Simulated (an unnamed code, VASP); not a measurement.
# Cross-check of BAs between VASP and the unnamed code

Aim: how closely do two programs agree when they are given the same cell, functional and k mesh?

Method: plane waves, with VASP 6.6.1 beside it; single point at PBE, in the unnamed code.

## (1) Starting point

It takes space group F-43m (No. 216, cubic). The conventional cell has a = 4.777 Å, b = 4.777 Å, c = 4.777 Å, α = 90.00°, β = 90.00°, γ = 90.00°. Nearest to As lie 4 B at 2.07 Å. Nearest to B lie 4 As at 2.07 Å. Farther neighbours are not listed.

Coordinates:

```cif
data_structure
_symmetry_space_group_name_H-M 'F-43m'
_symmetry_Int_Tables_number 216
_cell_length_a 4.7770
_cell_length_b 4.7770
_cell_length_c 4.7770
_cell_angle_alpha 90.000
_cell_angle_beta 90.000
_cell_angle_gamma 90.000
_cell_volume 109.01
loop_
_atom_site_label
_atom_site_type_symbol
_atom_site_symmetry_multiplicity
_atom_site_Wyckoff_symbol
_atom_site_fract_x
_atom_site_fract_y
_atom_site_fract_z
_atom_site_occupancy
As1 As 4 c 0.25000 0.25000 0.25000 1
B1 B 4 a 0.00000 0.00000 0.00000 1
```

## (2) VASP: single point, PBE

A single point gives forces, pressure and levels at one fixed geometry, so differences don't come from the geometry; what else differs is listed under the comparison.

Lines of VASP's logs that name or quote its potential files are left out.

Contents of INCAR:

```
SYSTEM = BAs
PREC = Accurate
ENCUT = 420
EDIFF = 1E-07
NELM = 100
ISMEAR = 0
SIGMA = 0.01
LREAL = .FALSE.
ALGO = Normal
GGA = PE
NBANDS = 10
LORBIT = 11
LWAVE = .FALSE.
LCHARG = .FALSE.
KPAR = 2
```

Contents of POSCAR:

```
BAs
1.0
    0.0000000000      2.3885000000      2.3885000000
    2.3885000000      0.0000000000      2.3885000000
    2.3885000000      2.3885000000      0.0000000000
As B
1 1
Direct
    0.7500000000      0.7500000000      0.7500000000
    0.0000000000      0.0000000000      0.0000000000
```

Contents of KPOINTS:

```
Automatic mesh
0
Gamma
8 8 8
0 0 0
```

Potentials, in the order of the species: As and B (PBE family, release 64).

Command:

```
$ mpirun -np 2 vasp_std
```

Numbers of over 12 decimals in the logs are rounded to 6 here.

Output:

```text
[banner, memory and clock lines left out]
running    2 mpi-ranks, on    1 nodes
 distrk:  each k-point on    1 cores,    2 groups
 distr:  one band on    1 cores,    1 groups

 POSCAR found type information on POSCAR AsB
 POSCAR found :  2 types and       2 ions
 LDA part: xc-table for (Slater+PW92), standard interpolation
 POSCAR, INCAR and KPOINTS ok, starting setup
 FFT: planning ... GRIDC
 FFT: planning ... GRID_SOFT
 FFT: planning ... GRID
 WAVECAR not read
 entering main loop
       N       E                     dE             d eps       ncg     rms          rms(c)
DAV:   1     0.856765446841E+01    0.85677E+01   -0.34353E+03   580   0.598E+02
DAV:   2    -0.115391309161E+02   -0.20107E+02   -0.19519E+02   780   0.965E+01
DAV:   3    -0.120423721442E+02   -0.50324E+00   -0.50269E+00   696   0.152E+01
DAV:   4    -0.120435311736E+02   -0.11590E-02   -0.11589E-02   708   0.844E-01
DAV:   5    -0.120435331325E+02   -0.19590E-05   -0.19589E-05   716   0.345E-02    0.493E+00
DAV:   6    -0.114661728931E+02    0.57736E+00   -0.16446E+00   618   0.559E+00    0.240E+00
DAV:   7    -0.114069533067E+02    0.59220E-01   -0.19504E-01   690   0.232E+00    0.978E-01
DAV:   8    -0.114001875639E+02    0.67657E-02   -0.20961E-02   646   0.861E-01    0.101E-01
DAV:   9    -0.114004879906E+02   -0.30043E-03   -0.70987E-04   678   0.168E-01    0.591E-02
DAV:  10    -0.114006544158E+02   -0.16643E-03   -0.22072E-04   636   0.956E-02    0.135E-02
DAV:  11    -0.114006598722E+02   -0.54564E-05   -0.58159E-06   706   0.172E-02    0.114E-02
DAV:  12    -0.114006597853E+02    0.86927E-07   -0.28062E-06   632   0.969E-03    0.347E-03
DAV:  13    -0.114006598468E+02   -0.61454E-07   -0.84413E-08   558   0.202E-03
   1 F= -.11400660E+02 E0= -.11400660E+02  d E =-.401611E-73
```

Hardware: 2 MPI ranks of Intel Xeon Platinum 8375C at 2.90GHz (Ice Lake), shared host.

Parts of OUTCAR (step 2):

```text
ion  position               nearest neighbor table
   1  0.750  0.750  0.750-   2 2.07   2 2.07   2 2.07   2 2.07
   2  0.000  0.000  0.000-   1 2.07   1 2.07   1 2.07   1 2.07

  LATTYP: Found a face centered cubic cell.
 ALAT       =     4.7770000000

 Subroutine GETGRP returns: Found 24 space group operations
 (whereof 24 operations were pure point group operations)

The static configuration has the point symmetry T_d .

 Found     29 irreducible k-points:

   k-points           NKPTS =     29   k-points in BZ     NKDIM =     29   number of bands    NBANDS=     10

   dimension x,y,z NGX =    24 NGY =   24 NGZ =   24
   dimension x,y,z NGXF=    48 NGYF=   48 NGZF=   48

   ENCUT  =  420.0 eV  30.87 Ry    5.56 a.u.   5.64  5.64  5.64*2*pi/ulx,y,z

   NELECT =       8.0000    total number of electrons

 k-points in reciprocal lattice and weights: Automatic mesh
   0.00000000  0.00000000  0.00000000       0.002
   0.12500000  0.00000000  0.00000000       0.016
   0.25000000  0.00000000  0.00000000       0.016
   0.37500000  0.00000000  0.00000000       0.016
   0.50000000  0.00000000  0.00000000       0.008
   0.12500000  0.12500000  0.00000000       0.012
   0.25000000  0.12500000  0.00000000       0.047
   0.37500000  0.12500000  0.00000000       0.047
   0.50000000  0.12500000  0.00000000       0.047
[...]
-0.37500000  0.50000000  0.12500000       0.023
  -0.25000000  0.50000000  0.25000000       0.012

 average (electrostatic) potential at core
       1 -48.7698       2 -26.7845

 E-fermi :   6.2556

 k-point     1 :       0.0000    0.0000    0.0000
  band No.  band energies     occupation
      1      -9.2747      2.00000
      2       6.1296      2.00000
      3       6.1296      2.00000
      4       6.1296      2.00000
      5       9.3997      0.00000
      6       9.3997      0.00000
      7       9.3997      0.00000
      8      10.8138      0.00000
      9      15.7104      0.00000
    ...

 k-point     2 :       0.1250    0.0000    0.0000
  band No.  band energies     occupation
      1      -9.0187      2.00000
      2       4.1633      2.00000
      3       5.6906      2.00000
      4       5.6906      2.00000
      5       9.5196      0.00000
      6       9.9771      0.00000
      7       9.9771      0.00000
      8      12.0864      0.00000
      9      16.6586      0.00000
    ...

 k-point     3 :       0.2500    0.0000    0.0000
  band No.  band energies     occupation
      1      -8.2733      2.00000
      2       1.1884      2.00000
      3       4.9793      2.00000
      4       4.9793      2.00000
      5       9.1918      0.00000
      6      10.7757      0.00000
      7      10.7757      0.00000
      8      14.0254      0.00000
      9      17.3555      0.00000
    ...

  Total        0.5918700      0.5918700      0.5918700     -0.0000000     -0.0000000      0.0000000
  in kB       34.7961514     34.7961514     34.7961514     -0.0000000     -0.0000000      0.0000000
  external PRESSURE =      34.7961514 kB  Pullay stress =       0.0000000 kB

  energy-cutoff  :      420.00
  volume of cell :       27.25
      direct lattice vectors                 reciprocal lattice vectors
     0.000000000  2.388500000  2.388500000    -0.209336404  0.209336404  0.209336404
     2.388500000  0.000000000  2.388500000     0.209336404 -0.209336404  0.209336404
     2.388500000  2.388500000  0.000000000     0.209336404  0.209336404 -0.209336404

 POSITION                                       TOTAL-FORCE (eV/Angst)
 -----------------------------------------------------------------------------------
      3.58275      3.58275      3.58275        -0.000000     -0.000000     -0.000000
      0.00000      0.00000      0.00000         0.000000      0.000000      0.000000
 -----------------------------------------------------------------------------------
    total drift:                               -0.000000     -0.000000     -0.000000

  FREE ENERGIE OF THE ION-ELECTRON SYSTEM (eV)
  ---------------------------------------------------
  free  energy   TOTEN  =       -11.4006598468 eV

  energy  without entropy=      -11.4006598468  energy(sigma->0) =      -11.40065985

 total charge
# of ion       s       p       d       tot
------------------------------------------
    1        1.172   1.663   0.088   2.924
    2        0.660   1.180   0.000   1.840
--------------------------------------------------
tot          1.832   2.843   0.088   4.763

[... 3 further parts left out ...]
```

The run ends at a pressure of 3.48 GPa.

## (3) the unnamed code: single point, PBE

The unnamed code runs on its default PAW (the set named soft_2) files.

The same cell, functional, mesh and smearing now go to the unnamed code, which takes its cutoff from its data sets.

Contents of input.yaml:

```yaml
crystal:
  lattice:
    - [0.0, 2.3885, 2.3885]
    - [2.3885, 0.0, 2.3885]
    - [2.3885, 2.3885, 0.0]
  atoms:
    - { symbol: As, position: [0.75, 0.75, 0.75] }
    - { symbol: B, position: [0.0, 0.0, 0.0] }
hamiltonian:
  xc: pbe
  pseudopotentials: { kind: paw }
kpoints:
  mp_grid: { grid: [8, 8, 8] }
scf:
  occupations: { method: gaussian, width: 0.01 }
  n_extra_bands: 4
output:
  forces: true
  stress: true
  eigenvalues: true
```

Command:

```
$ dft run input.yaml --threads 2 --pin off --max-ram 4608MiB --backend cpu --events-out ev --progress --plain --runs-dir out
```

Output:

```text
scf.n_extra_bands = 4 over 9 filled bands (N_el = 18.0): the run solves 13 bands
Engine: dft, x86_64-unknown-linux-gnu
Pseudopotentials: kind: paw
Pseudopotential: As, paw, valence charge 15, recommended cutoff 420 eV (normal), As.paw
Pseudopotential: B, paw, valence charge 3, recommended cutoff 420 eV (normal), B.paw
Functional definition: PBE
  parameter kappa = 0.804
  parameter beta = 0.066725
  exchange = pbe_x(kappa = kappa, mu = beta*pi^2/3)
  correlation = pbe_c(beta = beta)
Crystal: 2 atoms, lattice volume = 27.252 Å³
Basis set: ecut = 420 eV, 531 PW (Γ), exchange–correlation on 48×48×48 points (8 copies of the dense FFT grid, shifted against one another)
Bands: 13, of which v1, the nominal top of the filled ones, is band 9 counted from 1 (8 counted from 0)
Symmetry: 24 space group operations
Space group: F-43m (ITA 216), of the structure as read, at distance tolerance 3.0e-5 Å
k-points: 29 of 512 (time reversal used)
Non-local potential: As, projectors of the file, l = 0: 2, l = 1: 2, l = 2: 3, l = 3: 1
Non-local potential: B, projectors of the file, l = 0: 2, l = 1: 2, l = 2: 1
PAW form: soft (Blöchl's): semilocal exchange-correlation on the pseudo side does not see the compensation charge
PAW one-centre angular grid: As, 590 points (default); XC on 64 Gauss nodes
PAW one-centre angular grid: B, 110 points (default); XC on 64 Gauss nodes
Initial density: superposition of atomic densities (neutral atoms: chi_scale 0, normalization atom), corrected by the library's trained network
Initial wavefunctions: pseudopotential atomic-orbital guess
Functional: x = pbe(κ = 0.804, μ = 0.219515), c = pbe(β = 0.066725)
SCF iter   1: F=—  HF=-5012.097911 eV  |F-HF|=—  |Δ(HF+E_count)|=         —  Δρ=7.91e-4  dr2=9.77e-5  ethr=1.77e-3  ⟨swp⟩=6.0  Hψ=2095  notcnv=0
preconditioner: auto → none  [insulator: Δε(μ)=1.198 eV  Ē_g=12.415 eV  σ=0.010 eV  W_gap=1.00  n_scr=8 (ndim 8)  ℏωp=20.1 eV  f_vac=0.001  D(μ)=0.00/eV (n_scr^D=0)  ε∞_Penn≈3.6]
SCF iter   2: F=—  HF=-5012.098048 eV  |F-HF|=—  |Δ(HF+E_count)|=   1.37e-4  Δρ=4.50e-4  dr2=3.17e-5  ethr=5.43e-7  ⟨swp⟩=2.9  Hψ=1070  notcnv=0
SCF iter   3: F=—  HF=-5012.098073 eV  |F-HF|=—  |Δ(HF+E_count)|=   2.56e-5  Δρ=2.42e-4  dr2=5.74e-6  ethr=1.76e-7  ⟨swp⟩=2.1  Hψ=614  notcnv=0
SCF iter   4: F=—  HF=-5012.098094 eV  |F-HF|=—  |Δ(HF+E_count)|=   2.10e-5  Δρ=5.12e-5  dr2=5.91e-7  ethr=3.19e-8  ⟨swp⟩=2.3  Hψ=533  notcnv=0
iter 5 did not close the SCF: its close was put off for the readings that it lacked (scf_convergence_deferred on its scf_iter line)
SCF iter   5: F=-5012.098095 eV  HF=-5012.098095 eV  |F-HF|=6.19e-8  |Δ(HF+E_count)|=   5.23e-7  Δρ=2.01e-5  dr2=9.75e-8  ethr=3.28e-9  ⟨swp⟩=2.9  Hψ=633  notcnv=0
SCF iter   6: F=-5012.098095 eV  HF=-5012.098095 eV  |F-HF|=7.46e-9  |Δ(HF+E_count)|=   7.17e-9  Δρ=5.06e-6  dr2=4.76e-9  ethr=5.42e-10  ⟨swp⟩=2.4  Hψ=1282  notcnv=0
SCF 1 converged in 6 iterations: F = -5012.098095 eV  dr2 = 4.76e-9
  greatest PAW one-centre occupation: 0.999 electrons in one spin orbital (limit 2), on the As atom at site 0 (counted from 0), in its partial waves of l = 2
SCF converged after 6 iterations
Free energy (F): -5012.098095 eV
Harris-Foulkes:  -5012.098095 eV  (|F-HF|=7.46e-9)
Internal energy: -5012.098095 eV  (E = F + TS)
E sigma→0 (E₀):  -5012.098095 eV
Fermi energy:    11.725259 eV
--- Per-component energies (eV) ---
  E_band       = -210.270467
  E_kinetic    = 152.093850
  E_local      = -1693.940862  (includes V_loc(G=0)·N_el)
  E_nonlocal   = -657.797054
  E_hartree    = 940.052633
  E_xc         = -111.431784
  E_vxc        = -117.663802  (∫ρ·V_xc dr)
  E_paw        = -1915.299889  (= ΣΔE_a)
  E_vpaw       = 226.934953  (= ΣTr[D̂ρ^β])
  E_aug_tail   = 0.000007  (compensation charges beyond the density's cutoff)
  E_ewald      = -1725.774997
  E_smearing   = -0.000000  (= −TS)
  E_closure    = 0.000000  (closes the sum)
  Σ components = -5012.098095   (vs F -5012.098095, Δ=0.00e0)
--- Forces (eV/Å), atoms counted from 1 ---
  atom   1  As    -0.00000000     0.00000000    -0.00000000
  atom   2  B     -0.00000000     0.00000000    -0.00000000
  max |Σ_I F_I| component: 5.92e-16 eV/Å
--- Stress (GPa, compression-positive) ---
        2.769191      -0.000000       0.000000
       -0.000000       2.769191       0.000000
       -0.000000       0.000000       2.769191
  P = ⅓ Tr σ = 2.7692 GPa (27.692 kbar)
--- Band table (eV; the first three rows and the last of 29) ---
  k-point 0: bands = [... 5 lower, -4.2770, 11.1267, 11.1267, 11.1267, 14.4073, 14.4073, 14.4073, 15.8002]
  k-point 1: bands = [... 5 lower, -4.0209, 9.1629, 10.6890, 10.6890, 14.5218, 14.9846, 14.9846, 17.0810]
  k-point 2: bands = [... 5 lower, -3.2753, 6.1921, 9.9790, 9.9790, 14.1912, 15.7861, 15.7861, 19.0311]
  k-point 28: bands = [... 5 lower, 0.0640, 3.0745, 5.6456, 5.9402, 16.3925, 17.0683, 17.9428, 18.1740]
```

The job ended after 0.41 s (2 threads of AMD EPYC 9R14 (Zen 4), shared host; peak memory 0.35 GiB; 0.69 s of CPU time).

In the SCF lines HF is the Harris–Foulkes energy and dr2 the Hartree energy of the density residual, in eV; the loop may stop once dr2 is under the threshold and the program's other checks hold. Hψ counts applications of the Hamiltonian.

The run ends at a pressure of 2.77 GPa.

## (4) Side by side

Known differences besides the potentials themselves: the data sets hold 18 valence electrons in the unnamed code (default PAW (the set named soft_2) files) and 8 in VASP; VASP leaves aspherical gradient terms in its spheres out (LASPH is not set), the unnamed code keeps them. Total energies have different zeros and are not compared.

Both answers:

| quantity | unnamed code | VASP | difference |
| --- | --- | --- | --- |
| pressure (GPa) | 2.77 | 3.48 | -0.71 |
| pressure without the unnamed code's Pulay correction (GPa) | 2.67 | 3.48 | -0.81 |
| gap on the k mesh (eV) | 1.197 | 1.185 | +0.012 |

A gap on the mesh is an upper bound, since the band edges may lie between its points. The unnamed code's pressure holds a Pulay correction of 0.10 GPa; VASP's holds none.

## (5) Outcome

```yaml
difference_in_gap_on_the_k_mesh_single_point_pbe: 0.012 eV
difference_in_pressure_single_point_pbe: -0.71 GPa
```

**Reading.** The difference in pressure is -0.71 GPa (single point, PBE), within the 1 GPa picked in this series as the mark of a large difference. How closely two codes agree says nothing of how well the functional describes the real material.

[Lines on the potential files, build, host, timing and source positions are cut from VASP's logs without a mark.]

[Logs are printed without paths, hosts, clocks, repeated set-up lines and the standing remarks that a program may print on its own settings, such as how far it seeks lower states.]

[Hosts, paths, dates, database ids (printed as entryN), source tags and the programs' standing remarks are cut or masked in the printed files.]
